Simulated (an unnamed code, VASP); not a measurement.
**TaC (Tantalcarbide): VASP beside the unnamed code**

Aim: how closely do two programs agree when they are given the same cell, functional and k mesh? The two relaxations start from unlike cells of this crystal (the structure described is the unnamed code's start), so only their ends are compared.

Calculated with the unnamed code; plane waves, with VASP 6.6.1 beside it; BLYP.

## Step 1: The starting structure

It takes space group Fm-3m (No. 225, cubic). The conventional cell has a = 4.454 Å, b = 4.454 Å, c = 4.454 Å, α = 90.00°, β = 90.00°, γ = 90.00°. Nearest to Ta lie 6 C at 2.23 Å. Nearest to C lie 6 Ta at 2.23 Å. Farther neighbours are not listed.

Coordinates:

```cif
data_structure
_symmetry_space_group_name_H-M 'P 1'
_symmetry_Int_Tables_number 1
_cell_length_a 3.1495
_cell_length_b 3.1495
_cell_length_c 3.1495
_cell_angle_alpha 60.000
_cell_angle_beta 60.000
_cell_angle_gamma 60.000
_cell_volume 22.09
loop_
_atom_site_label
_atom_site_type_symbol
_atom_site_fract_x
_atom_site_fract_y
_atom_site_fract_z
_atom_site_occupancy
Ta1 Ta 0.00000 0.00000 0.00000 1
C2 C 0.50000 0.50000 0.50000 1
```

## Step 2: unnamed code: relaxation of cell and atoms, BLYP

The unnamed code runs on its default PAW (the set named soft_2) files.

The relaxed volume is the usual yardstick between codes: in a stiff, nearly cubic crystal its relative difference is about their pressure difference at one cell divided by the bulk modulus.

input.yaml

```yaml
crystal:
  lattice:
    - [0.0, 2.227, 2.227]
    - [2.227, 0.0, 2.227]
    - [2.227, 2.227, 0.0]
  atoms:
    - { symbol: Ta, position: [0.0, 0.0, 0.0] }
    - { symbol: C, position: [0.5, 0.5, 0.5] }
kpoints:
  mp_grid: { grid: [24, 24, 24] }
hamiltonian:
  xc: blyp
scf:
  occupations: { method: methfessel_paxton, width: 0.25 }
output:
  forces: true
  stress: true
  eigenvalues: true
relax:
  adjacent_minimum: "off"
  f_tol: 0.005
  max_steps: 60
  cell: { stress_tol: 0.03 }
```

On the command line:

```console
$ dft run input.yaml --threads 4 --pin off --max-ram 16384MiB --backend cpu --events-out ev --progress --plain --runs-dir out
```

Numbers of over 12 decimals in the logs are rounded to 6 here.

Output:

```text
Engine: dft, aarch64-unknown-linux-gnu
Pseudopotentials: kind: paw
Pseudopotential: Ta, paw, valence charge 13, recommended cutoff 420 eV (normal), Ta.paw
Pseudopotential: C, paw, valence charge 4, recommended cutoff 420 eV (normal), C.paw
Functional definition: BLYP
  parameter beta = 0.0042
  parameter a = 0.04918
  parameter b = 0.132
  parameter c = 0.2533
  parameter d = 0.349
  exchange = b88_x(beta = beta)
  correlation = lyp_c(a = a, b = b, c = c, d = d)
Crystal: 2 atoms, lattice volume = 22.090 Å³
Basis set: ecut = 420 eV, 411 PW (Γ), exchange–correlation on 48×48×48 points (8 copies of the dense FFT grid, shifted against one another)
Bands: 13, of which v1, the nominal top of the filled ones, is band 9 counted from 1 (8 counted from 0)
Symmetry: 48 space group operations
Space group: Fm-3m (ITA 225), of the structure as read, at distance tolerance 2.8e-5 Å
k-points: 413 of 13824
Non-local potential: Ta, projectors of the file, l = 0: 3, l = 1: 2, l = 2: 2, l = 3: 1
Non-local potential: C, projectors of the file, l = 0: 2, l = 1: 2, l = 2: 1
PAW form: soft (Blöchl's): semilocal exchange-correlation on the pseudo side does not see the compensation charge
PAW frozen core: Ta, regenerated for the run's functional, and the local potential with it (the file was generated under x = pbe(κ = 0.804, μ = 0.219515), c = pbe(β = 0.066725))
PAW frozen core: C, regenerated for the run's functional, and the local potential with it (the file was generated under x = pbe(κ = 0.804, μ = 0.219515), c = pbe(β = 0.066725))
PAW one-centre angular grid: Ta, 590 points (default); XC on 64 Gauss nodes
PAW one-centre angular grid: C, 110 points (default); XC on 64 Gauss nodes
Initial density: superposition of atomic densities (neutral atoms: chi_scale 0, normalization atom), corrected by the library's trained network
Initial wavefunctions: pseudopotential atomic-orbital guess
Functional: x = b88, c = lyp
SCF iter   1: F=—  HF=-10208.921905 eV  |F-HF|=—  |Δ(HF+E_count)|=         —  Δρ=2.26e-2  dr2=1.23e-1  ethr=1.77e-3  ⟨swp⟩=5.0  Hψ=62592  notcnv=0
automatic band count: the SCF goes on with 17 bands, as 13 were too few: the levels above may hold too much charge
preconditioner: auto → none  [metal: Δε(μ)=0.017 eV  Ē_g=14.701 eV  σ=0.250 eV  W_gap=0.06  n_scr=8 (ndim 8)  ℏωp=23.7 eV  f_vac=0.000  D(μ)=0.63/eV (n_scr^D=0)  sad-step TF]
SCF iter   2: F=—  HF=-10208.903886 eV  |F-HF|=—  |Δ(HF+E_count)|=   1.80e-2  S|Δr|=    0.00e0  Δρ=1.51e-2  dr2=5.87e-2  ethr=7.26e-4  ⟨swp⟩=1.0  Hψ=10325  notcnv=0
SCF iter   3: F=—  HF=-10208.889009 eV  |F-HF|=—  |Δ(HF+E_count)|=   1.49e-2  S|Δr|=    0.00e0  Δρ=1.06e-3  dr2=1.64e-4  ethr=3.46e-4  ⟨swp⟩=2.1  Hψ=7206  notcnv=0
SCF iter   4: F=—  HF=-10208.888990 eV  |F-HF|=—  |Δ(HF+E_count)|=   1.82e-5  S|Δr|=    0.00e0  Δρ=2.27e-4  dr2=1.16e-5  ethr=9.65e-7  ⟨swp⟩=2.1  Hψ=7866  notcnv=0
SCF iter   5: F=—  HF=-10208.888989 eV  |F-HF|=—  |Δ(HF+E_count)|=   1.50e-6  S|Δr|=    0.00e0  Δρ=3.04e-5  dr2=1.15e-7  ethr=6.82e-8  ⟨swp⟩=2.2  Hψ=7580  notcnv=0
SCF iter   6: F=-10208.888989 eV  HF=-10208.888989 eV  |F-HF|=2.91e-10  |Δ(HF+E_count)|=   1.62e-7  S|Δr|=    0.00e0  Δρ=2.48e-6  dr2=7.79e-10  ethr=5.88e-10  ⟨swp⟩=8.1  Hψ=32679  notcnv=0
SCF 1 converged in 6 iterations: F = -10208.888989 eV  dr2 = 7.79e-10
  greatest PAW one-centre occupation: 1.000 electrons in one spin orbital (limit 2), on the Ta atom at site 0 (counted from 0), in its partial waves of l = 0
relax step   1: F+E_penalty+E_count = -10208.88898910 eV  Δ(F+E_penalty+E_count) = +0.000e0 eV  max|allowed force component| = 2.794e-30 eV/Å  Δτ_max = 0.0000 Å  P = +15.318 GPa  Ω = 22.090 Å³  (6 SCF iters, dr2 threshold 1.00e-7 eV, accepted)
[...]
relax step   4: F+E_penalty+E_count = -10208.93484659 eV  Δ(F+E_penalty+E_count) = -1.548e-4 eV  max|allowed force component| = 2.958e-30 eV/Å  Δτ_max = 0.0000 Å  P = +0.020 GPa  Ω = 23.133 Å³  energy of the carried Pulay correction = -2.141e-3 eV  (3 SCF iters, dr2 threshold 2.00e-7 eV, accepted)
[...]
relax step   5: F+E_penalty+E_count = -10208.93741681 eV  Δ(F+E_penalty+E_count) = -2.570e-3 eV  max|allowed force component| = 1.808e-30 eV/Å  Δτ_max = 0.0000 Å  P = +0.151 GPa  Ω = 23.133 Å³  stress off target by 1.51e-1 GPa  SCF on the basis re-selected at this cell (its energy is not comparable with the rows above)  (5 SCF iters)
[...]
relax step   6: F+E_penalty+E_count = -10208.93739986 eV  Δ(F+E_penalty+E_count) = +1.694e-5 eV  max|allowed force component| = 3.123e-30 eV/Å  Δτ_max = 0.0000 Å  P = +0.001 GPa  Ω = 23.145 Å³  energy of the carried Pulay correction = -2.248e-5 eV  (3 SCF iters, dr2 threshold 5.73e-8 eV, accepted)
[...]
relax step   7: F+E_penalty+E_count = -10208.93742088 eV  Δ(F+E_penalty+E_count) = -2.102e-5 eV  max|allowed force component| = 2.301e-30 eV/Å  Δτ_max = 0.0000 Å  P = +0.001 GPa  Ω = 23.145 Å³  stress off target by 7.70e-4 GPa  SCF on the basis re-selected at this cell (its energy is not comparable with the rows above)  (5 SCF iters)
basis re-selected at this cell: Δ(F+E_penalty+E_count) = -2.102e-5 eV, ΔP = +0.000 GPa vs the last step (what re-selecting the basis moved, of the pressure what is left beyond the Pulay correction that the steps carried, after the strain that the cell walked since its last selection, with what the two solves' SCF thresholds leave and, on support functions, any second-order correction that the steps lacked; it is no m [...]
SCF converged after 5 iterations
Stability not checked: this state was not tested for a lower state beside it, because cold or Methfessel-Paxton smearing, or corrected tetrahedra, fill the levels in a way that the test cannot read (fill_not_monotonic; see scf.lower_state_search)
Free energy (F): -10208.937421 eV
Harris-Foulkes:  -10208.937421 eV  (|F-HF|=5.46e-12)
Internal energy: -10208.937521 eV  (E = F + TS)
E sigma→0 (E₀):  -10208.937446 eV
Entropy (-TS):   0.000100 eV (0.050 meV/atom)
Fermi energy:    19.529635 eV
--- Per-component energies (eV) ---
  E_band       = -72.424865
  E_kinetic    = 455.882454
  E_local      = -584.969877  (includes V_loc(G=0)·N_el)
  E_nonlocal   = 41.072650
  E_hartree    = 197.067220
  E_xc         = -262.922421
  E_vxc        = -259.151358  (∫ρ·V_xc dr)
  E_paw        = -8524.987807  (= ΣΔE_a)
  E_vpaw       = -119.393321  (= ΣTr[D̂ρ^β])
  E_aug_tail   = 0.000143  (compensation charges beyond the density's cutoff)
  E_ewald      = -1530.316229
  E_core_change = 0.236346  (= ΣΔE_core)
  E_smearing   = 0.000100  (= −TS)
  E_closure    = 0.000000  (closes the sum)
  Σ components = -10208.937421   (vs F -10208.937421, Δ=0.00e0)
--- Forces (eV/Å), atoms counted from 1 ---
  atom   1  Ta    -0.00000000     0.00000000    -0.00000000
  atom   2  C      0.00000000    -0.00000000     0.00000000
  max |Σ_I F_I| component: 2.76e-30 eV/Å
--- Stress (GPa, compression-positive) ---
        0.000770      -0.000000      -0.000000
       -0.000000       0.000770      -0.000000
       -0.000000      -0.000000       0.000770
  P = ⅓ Tr σ = 0.0008 GPa (0.008 kbar)
--- Band table (eV; the first three rows and the last of 413) ---
  k-point 0: bands = [... 5 lower, 18.2842, 18.2842, 18.2842, 19.0202, 19.0202, 19.0202, 20.1072, 20.1072, ... 4 higher]
  k-point 1: bands = [... 5 lower, 17.9748, 18.1899, 18.1899, 18.7858, 18.7858, 19.2280, 20.5260, 20.5260, ... 4 higher]
  k-point 2: bands = [... 5 lower, 17.3872, 17.7495, 17.7495, 18.7264, 18.7264, 19.5315, 21.2948, 21.2948, ... 4 higher]
  k-point 412: bands = [... 5 lower, 14.4578, 14.8012, 14.8012, 21.0194, 21.0194, 23.2071, 24.1223, 25.2954, ... 4 higher]
--- Relaxed structure (5 steps of the walk, 5 accepted, 2 SCFs on fresh bases) ---
  F+E_penalty+E_count = -10208.93742088 eV   max|allowed force component| = 2.301e-30 eV/Å   (the final SCF, on the basis selected at the relaxed cell)
  cell:  # Å, volume = 23.1448 Å³
    - [0, 2.261904, 2.261904]
    - [2.261904, 0, 2.261904]
    - [2.261904, 2.261904, 0]
  atoms:
    - { symbol: Ta, position: [0, 0, 0] }
    - { symbol: C, position: [0.5, 0.5, 0.5] }
```

The job ended after 16 s (4 threads of Arm Neoverse V1, shared host; peak memory 0.46 GiB).

## Step 3: VASP: relaxation of cell and atoms, BLYP

Its own start cell and the same functional (in two slightly different forms), mesh and smearing now go to VASP, with its own data sets.

Lines of VASP's logs that name or quote its potential files are left out.

INCAR

```
SYSTEM = TaC
PREC = Accurate
ENCUT = 600
EDIFF = 1E-07
NELM = 120
ISMEAR = 1
SIGMA = 0.25
LREAL = .FALSE.
ALGO = Normal
GGA = B5
ALDAX = 1
AGGAX = 1
AGGAC = 1
ALDAC = 0
NBANDS = 13
LASPH = .TRUE.
LORBIT = 11
LWAVE = .FALSE.
LCHARG = .FALSE.
ISIF = 3
IBRION = 2
NSW = 80
EDIFFG = -0.005
GGA_COMPAT = .FALSE.
NELMIN = 4
```

POSCAR

```
TaC
1.0
    0.0000000000      2.2661746361      2.2661746361
    2.2661746361      0.0000000000      2.2661746361
    2.2661746361      2.2661746361      0.0000000000
Ta C
1 1
Direct
    0.0000000000      0.0000000000      0.0000000000
    0.5000000000      0.5000000000      0.5000000000
```

KPOINTS

```
Automatic mesh
0
Gamma
24 24 24
0 0 0
```

The projector-augmented-wave data sets are Ta_pv and C (PBE family, release 64).

On the command line:

```console
$ mpirun -np 1 vasp_std
```

Output:

```text
[banner, memory and clock lines left out]
running    1 mpi-ranks, on    1 nodes
 distrk:  each k-point on    1 cores,    1 groups
 distr:  one band on    1 cores,    1 groups

 POSCAR found type information on POSCAR TaC
 POSCAR found :  2 types and       2 ions
|                                                                             |
|               ----> ADVICE to this user running VASP <----                  |
|                                                                             |
|     You enforced a specific xc type in the INCAR file but a different       |
|     [... a line on the potential file left out ...]
|     I HOPE YOU KNOW WHAT YOU ARE DOING!                                     |
|                                                                             |

 LDA part: xc-table for (Slater(with rela. corr.)+VWN5), standard interpolation
 POSCAR, INCAR and KPOINTS ok, starting setup
 FFT: planning ... GRIDC
 FFT: planning ... GRID_SOFT
 FFT: planning ... GRID
 WAVECAR not read
 entering main loop
       N       E                     dE             d eps       ncg     rms          rms(c)
DAV:   1     0.898092467390E+02    0.89809E+02   -0.85984E+03 10738   0.125E+03
DAV:   2    -0.207894079551E+02   -0.11060E+03   -0.10549E+03 13188   0.314E+02
DAV:   3    -0.240510036111E+02   -0.32616E+01   -0.32153E+01 13203   0.480E+01
DAV:   4    -0.240793724556E+02   -0.28369E-01   -0.28279E-01 11847   0.467E+00
DAV:   5    -0.240795861577E+02   -0.21370E-03   -0.21368E-03 13194   0.371E-01    0.221E+01
DAV:   6    -0.200300993564E+02    0.40495E+01   -0.12494E+01 12431   0.299E+01    0.722E+00
DAV:   7    -0.199870462372E+02    0.43053E-01   -0.60226E-01 12203   0.610E+00    0.535E+00
DAV:   8    -0.199736101522E+02    0.13436E-01   -0.15085E-01 12473   0.323E+00    0.176E+00
DAV:   9    -0.199631718252E+02    0.10438E-01   -0.24230E-02 12418   0.105E+00    0.151E-01
DAV:  10    -0.199633658978E+02   -0.19407E-03   -0.10126E-03 12968   0.359E-01    0.458E-02
DAV:  11    -0.199633206830E+02    0.45215E-04   -0.15322E-04 12874   0.101E-01    0.105E-02
DAV:  12    -0.199633203412E+02    0.34180E-06   -0.12489E-05 12438   0.307E-02    0.557E-03
DAV:  13    -0.199633204050E+02   -0.63756E-07   -0.57487E-07 12338   0.840E-03
   1 F= -.19963320E+02 E0= -.19963357E+02  d E =-.199633E+02
 curvature:   0.00 expect dE= 0.000E+00 dE for cont linesearch  0.000E+00
 trial: gam= 0.00000 g(F)=  0.175E-61 g(S)=  0.886E-05 ort = 0.000E+00 (trialstep = 0.100E+01)
 search vector abs. value=  0.886E-05
 bond charge predicted
       N       E                     dE             d eps       ncg     rms          rms(c)
DAV:   1    -0.199633552118E+02   -0.34871E-04   -0.12883E-03 10758   0.441E-01    0.677E-02
DAV:   2    -0.199633230384E+02    0.32173E-04   -0.44856E-05 12853   0.798E-02    0.234E-02
DAV:   3    -0.199633154913E+02    0.75471E-05   -0.13943E-05 12593   0.339E-02    0.544E-03
DAV:   4    -0.199633149728E+02    0.51845E-06   -0.18678E-06 12618   0.157E-02    0.371E-03
DAV:   5    -0.199633152041E+02   -0.23125E-06   -0.98723E-08 10031   0.301E-03    0.422E-04
DAV:   6    -0.199633152021E+02    0.20148E-08   -0.13933E-08  5459   0.111E-03
   2 F= -.19963315E+02 E0= -.19963352E+02  d E =0.520293E-05
 trial-energy change:    0.000005  1 .order    0.000005   -0.000009    0.000019
 step:   0.3170(harm=  0.3170)  dis= 0.00000  next Energy=   -19.963322 (dE=-0.140E-05)
 bond charge predicted
       N       E                     dE             d eps       ncg     rms          rms(c)
DAV:   1    -0.199633410544E+02   -0.25850E-04   -0.60614E-04 10753   0.302E-01    0.458E-02
DAV:   2    -0.199633259785E+02    0.15076E-04   -0.21382E-05 12858   0.551E-02    0.156E-02
DAV:   3    -0.199633223077E+02    0.36708E-05   -0.63148E-06 12573   0.227E-02    0.386E-03
DAV:   4    -0.199633218745E+02    0.43313E-06   -0.95025E-07 12578   0.112E-02    0.260E-03
DAV:   5    -0.199633217636E+02    0.11091E-06   -0.47291E-08  8214   0.210E-03    0.305E-04
DAV:   6    -0.199633217646E+02   -0.93996E-09   -0.70594E-09  5404   0.799E-04
   3 F= -.19963322E+02 E0= -.19963358E+02  d E =-.135959E-05
 curvature:  -0.16 expect dE=-0.278E-08 dE for cont linesearch -0.278E-08
 trial: gam= 0.00000 g(F)=  0.117E-62 g(S)=  0.175E-07 ort =-0.394E-06 (trialstep = 0.863E+00)
 search vector abs. value=  0.176E-07
 reached required accuracy - stopping structural energy minimisation
```

From OUTCAR (step 3):

```text
ion  position               nearest neighbor table
   1  0.000  0.000  0.000-   2 2.27   2 2.27   2 2.27   2 2.27   2 2.27   2 2.27
   2  0.500  0.500  0.500-   1 2.27   1 2.27   1 2.27   1 2.27   1 2.27   1 2.27

  LATTYP: Found a face centered cubic cell.
 ALAT       =     4.5323492722

 Subroutine GETGRP returns: Found 48 space group operations
 (whereof 48 operations were pure point group operations)

The static configuration has the point symmetry O_h .

 Found    413 irreducible k-points:

   k-points           NKPTS =    413   k-points in BZ     NKDIM =    413   number of bands    NBANDS=     13

   dimension x,y,z NGX =    28 NGY =   28 NGZ =   28
   dimension x,y,z NGXF=    56 NGYF=   56 NGZF=   56

   ENCUT  =  600.0 eV  44.10 Ry    6.64 a.u.   6.40  6.40  6.40*2*pi/ulx,y,z

   NELECT =      15.0000    total number of electrons

 k-points in reciprocal lattice and weights: Automatic mesh
   0.00000000  0.00000000  0.00000000       0.000
   0.04166667  0.00000000  0.00000000       0.001
   0.08333333  0.00000000  0.00000000       0.001
   0.12500000  0.00000000  0.00000000       0.001
   0.16666667  0.00000000  0.00000000       0.001
   0.20833333  0.00000000  0.00000000       0.001
   0.25000000  0.00000000  0.00000000       0.001
   0.29166667  0.00000000  0.00000000       0.001
   0.33333333  0.00000000  0.00000000       0.001
[...]
-0.29166667  0.50000000  0.20833333       0.001
  -0.25000000  0.50000000  0.25000000       0.000

 average (electrostatic) potential at core
       1 -35.8223       2 -46.5104

 E-fermi :   8.3984

 k-point     1 :       0.0000    0.0000    0.0000
  band No.  band energies     occupation
    ...
      6       7.1521      2.00000
      7       7.1521      2.00000
      8       7.9052      2.01743
      9       7.9052      2.01743
     10       7.9052      2.01743
     11       8.9589     -0.00679
     12       8.9589     -0.00679
     13      14.5428      0.00000

 k-point     2 :       0.0417    0.0000    0.0000
  band No.  band energies     occupation
    ...
      6       7.0610      2.00000
      7       7.0610      2.00000
      8       7.6613      2.00025
      9       7.6613      2.00025
     10       8.1078      2.06961
     11       9.3840     -0.00000
     12       9.3840     -0.00000
     13      14.6406      0.00000

 k-point     3 :       0.0833    0.0000    0.0000
  band No.  band energies     occupation
    ...
      6       6.6250      2.00000
      7       6.6250      2.00000
      8       7.5939      2.00005
      9       7.5939      2.00005
     10       8.4066      0.94500
     11      10.1558     -0.00000
     12      10.1558     -0.00000
     13      14.9157      0.00000

  Total        0.0004919      0.0004919      0.0004919     -0.0000000     -0.0000000     -0.0000000
  in kB        0.0338708      0.0338708      0.0338708     -0.0000000     -0.0000000     -0.0000000
  external PRESSURE =       0.0338708 kB  Pullay stress =       0.0000000 kB

  energy-cutoff  :      600.00
  volume of cell :       23.27
      direct lattice vectors                 reciprocal lattice vectors
     0.000000000  2.265982874  2.265982874    -0.220654801  0.220654801  0.220654801
     2.265982874  0.000000000  2.265982874     0.220654801 -0.220654801  0.220654801
     2.265982874  2.265982874  0.000000000     0.220654801  0.220654801 -0.220654801

 POSITION                                       TOTAL-FORCE (eV/Angst)
 -----------------------------------------------------------------------------------
      0.00000      0.00000      0.00000         0.000000      0.000000     -0.000000
      2.26598      2.26598      2.26598         0.000000     -0.000000      0.000000
 -----------------------------------------------------------------------------------
    total drift:                                0.000000      0.000000      0.000000

  FREE ENERGIE OF THE ION-ELECTRON SYSTEM (eV)
  ---------------------------------------------------
  free  energy   TOTEN  =       -19.9633217646 eV

  energy  without entropy=      -19.9634317444  energy(sigma->0) =      -19.96335842

 reached required accuracy - stopping structural energy minimisation

 total charge
# of ion       s       p       d       tot
------------------------------------------
    1        0.281   6.237   2.346   8.864
    2        0.864   1.584   0.000   2.447
--------------------------------------------------
tot          1.145   7.820   2.346  11.311

[... 3 further parts left out ...]
```

CONTCAR:

```
TaC
   1.00000000000000
     0.0000000000000000    2.2659828740834964    2.2659828740834964
     2.2659828740834964    0.0000000000000000    2.2659828740834964
     2.2659828740834964    2.2659828740834964    0.0000000000000000
  Ta              C
     1     1
Direct
     0.0000000000000000    0.0000000000000000    0.0000000000000000
     0.5000000000000000    0.5000000000000000    0.5000000000000000
```

This run has no spin polarisation. Its electron count is odd, so without a moment it is a metal by construction. The run keeps the 48 symmetry operations of its start, so it cannot find a distortion of lower symmetry.

## Step 4: Comparison

Known differences besides the potentials themselves: the data sets hold 17 valence electrons in the unnamed code (on its default PAW (the set named soft_2) files) and 15 in VASP; the cutoff is 420 eV in the unnamed code and 600 eV in VASP; the unnamed code makes its cores anew for this functional, VASP keeps those of its PBE data sets; VASP's log shows a relativistic correction to its local exchange, the unnamed code's none; the unnamed code adds a Pulay correction to the stress that steers its cell, VASP none. Total energies have different zeros and are not compared.

Compared:

| quantity | unnamed code | VASP | difference |
| --- | --- | --- | --- |
| volume (Å³) | 23.14 | 23.27 | -0.54 % |
| edge a after relaxation, in the typed setting (Å) | 3.199 | 3.205 | -0.18 % |

## Step 5: Outcome

* difference in volume (relaxation of cell and atoms, BLYP): -0.54 %

**Reading.** The difference in volume is -0.54 % (relaxation of cell and atoms, BLYP), within the 1.2 % picked in this series as the mark of a large difference, as far as the stopping tolerances let one tell. The data sets hold unlike numbers of valence electrons (17 in the unnamed code and 15 in VASP), so part of the differences may come from the potentials. Such differences can come from data sets, numerical settings and the points named under the comparisons, not from the functional's error against experiment.

[Lines on the potential files, build, host, timing and source positions are cut from VASP's logs without a mark.]

[Logs are printed without paths, hosts, clocks, repeated set-up lines and the standing remarks that a program may print on its own settings, such as how far it seeks lower states.]

[Hosts, paths, dates, database ids (printed as entryN), source tags and the programs' standing remarks are cut or masked in the printed files.]

[VASP runs that did not converge can be left out without a line of their own.]
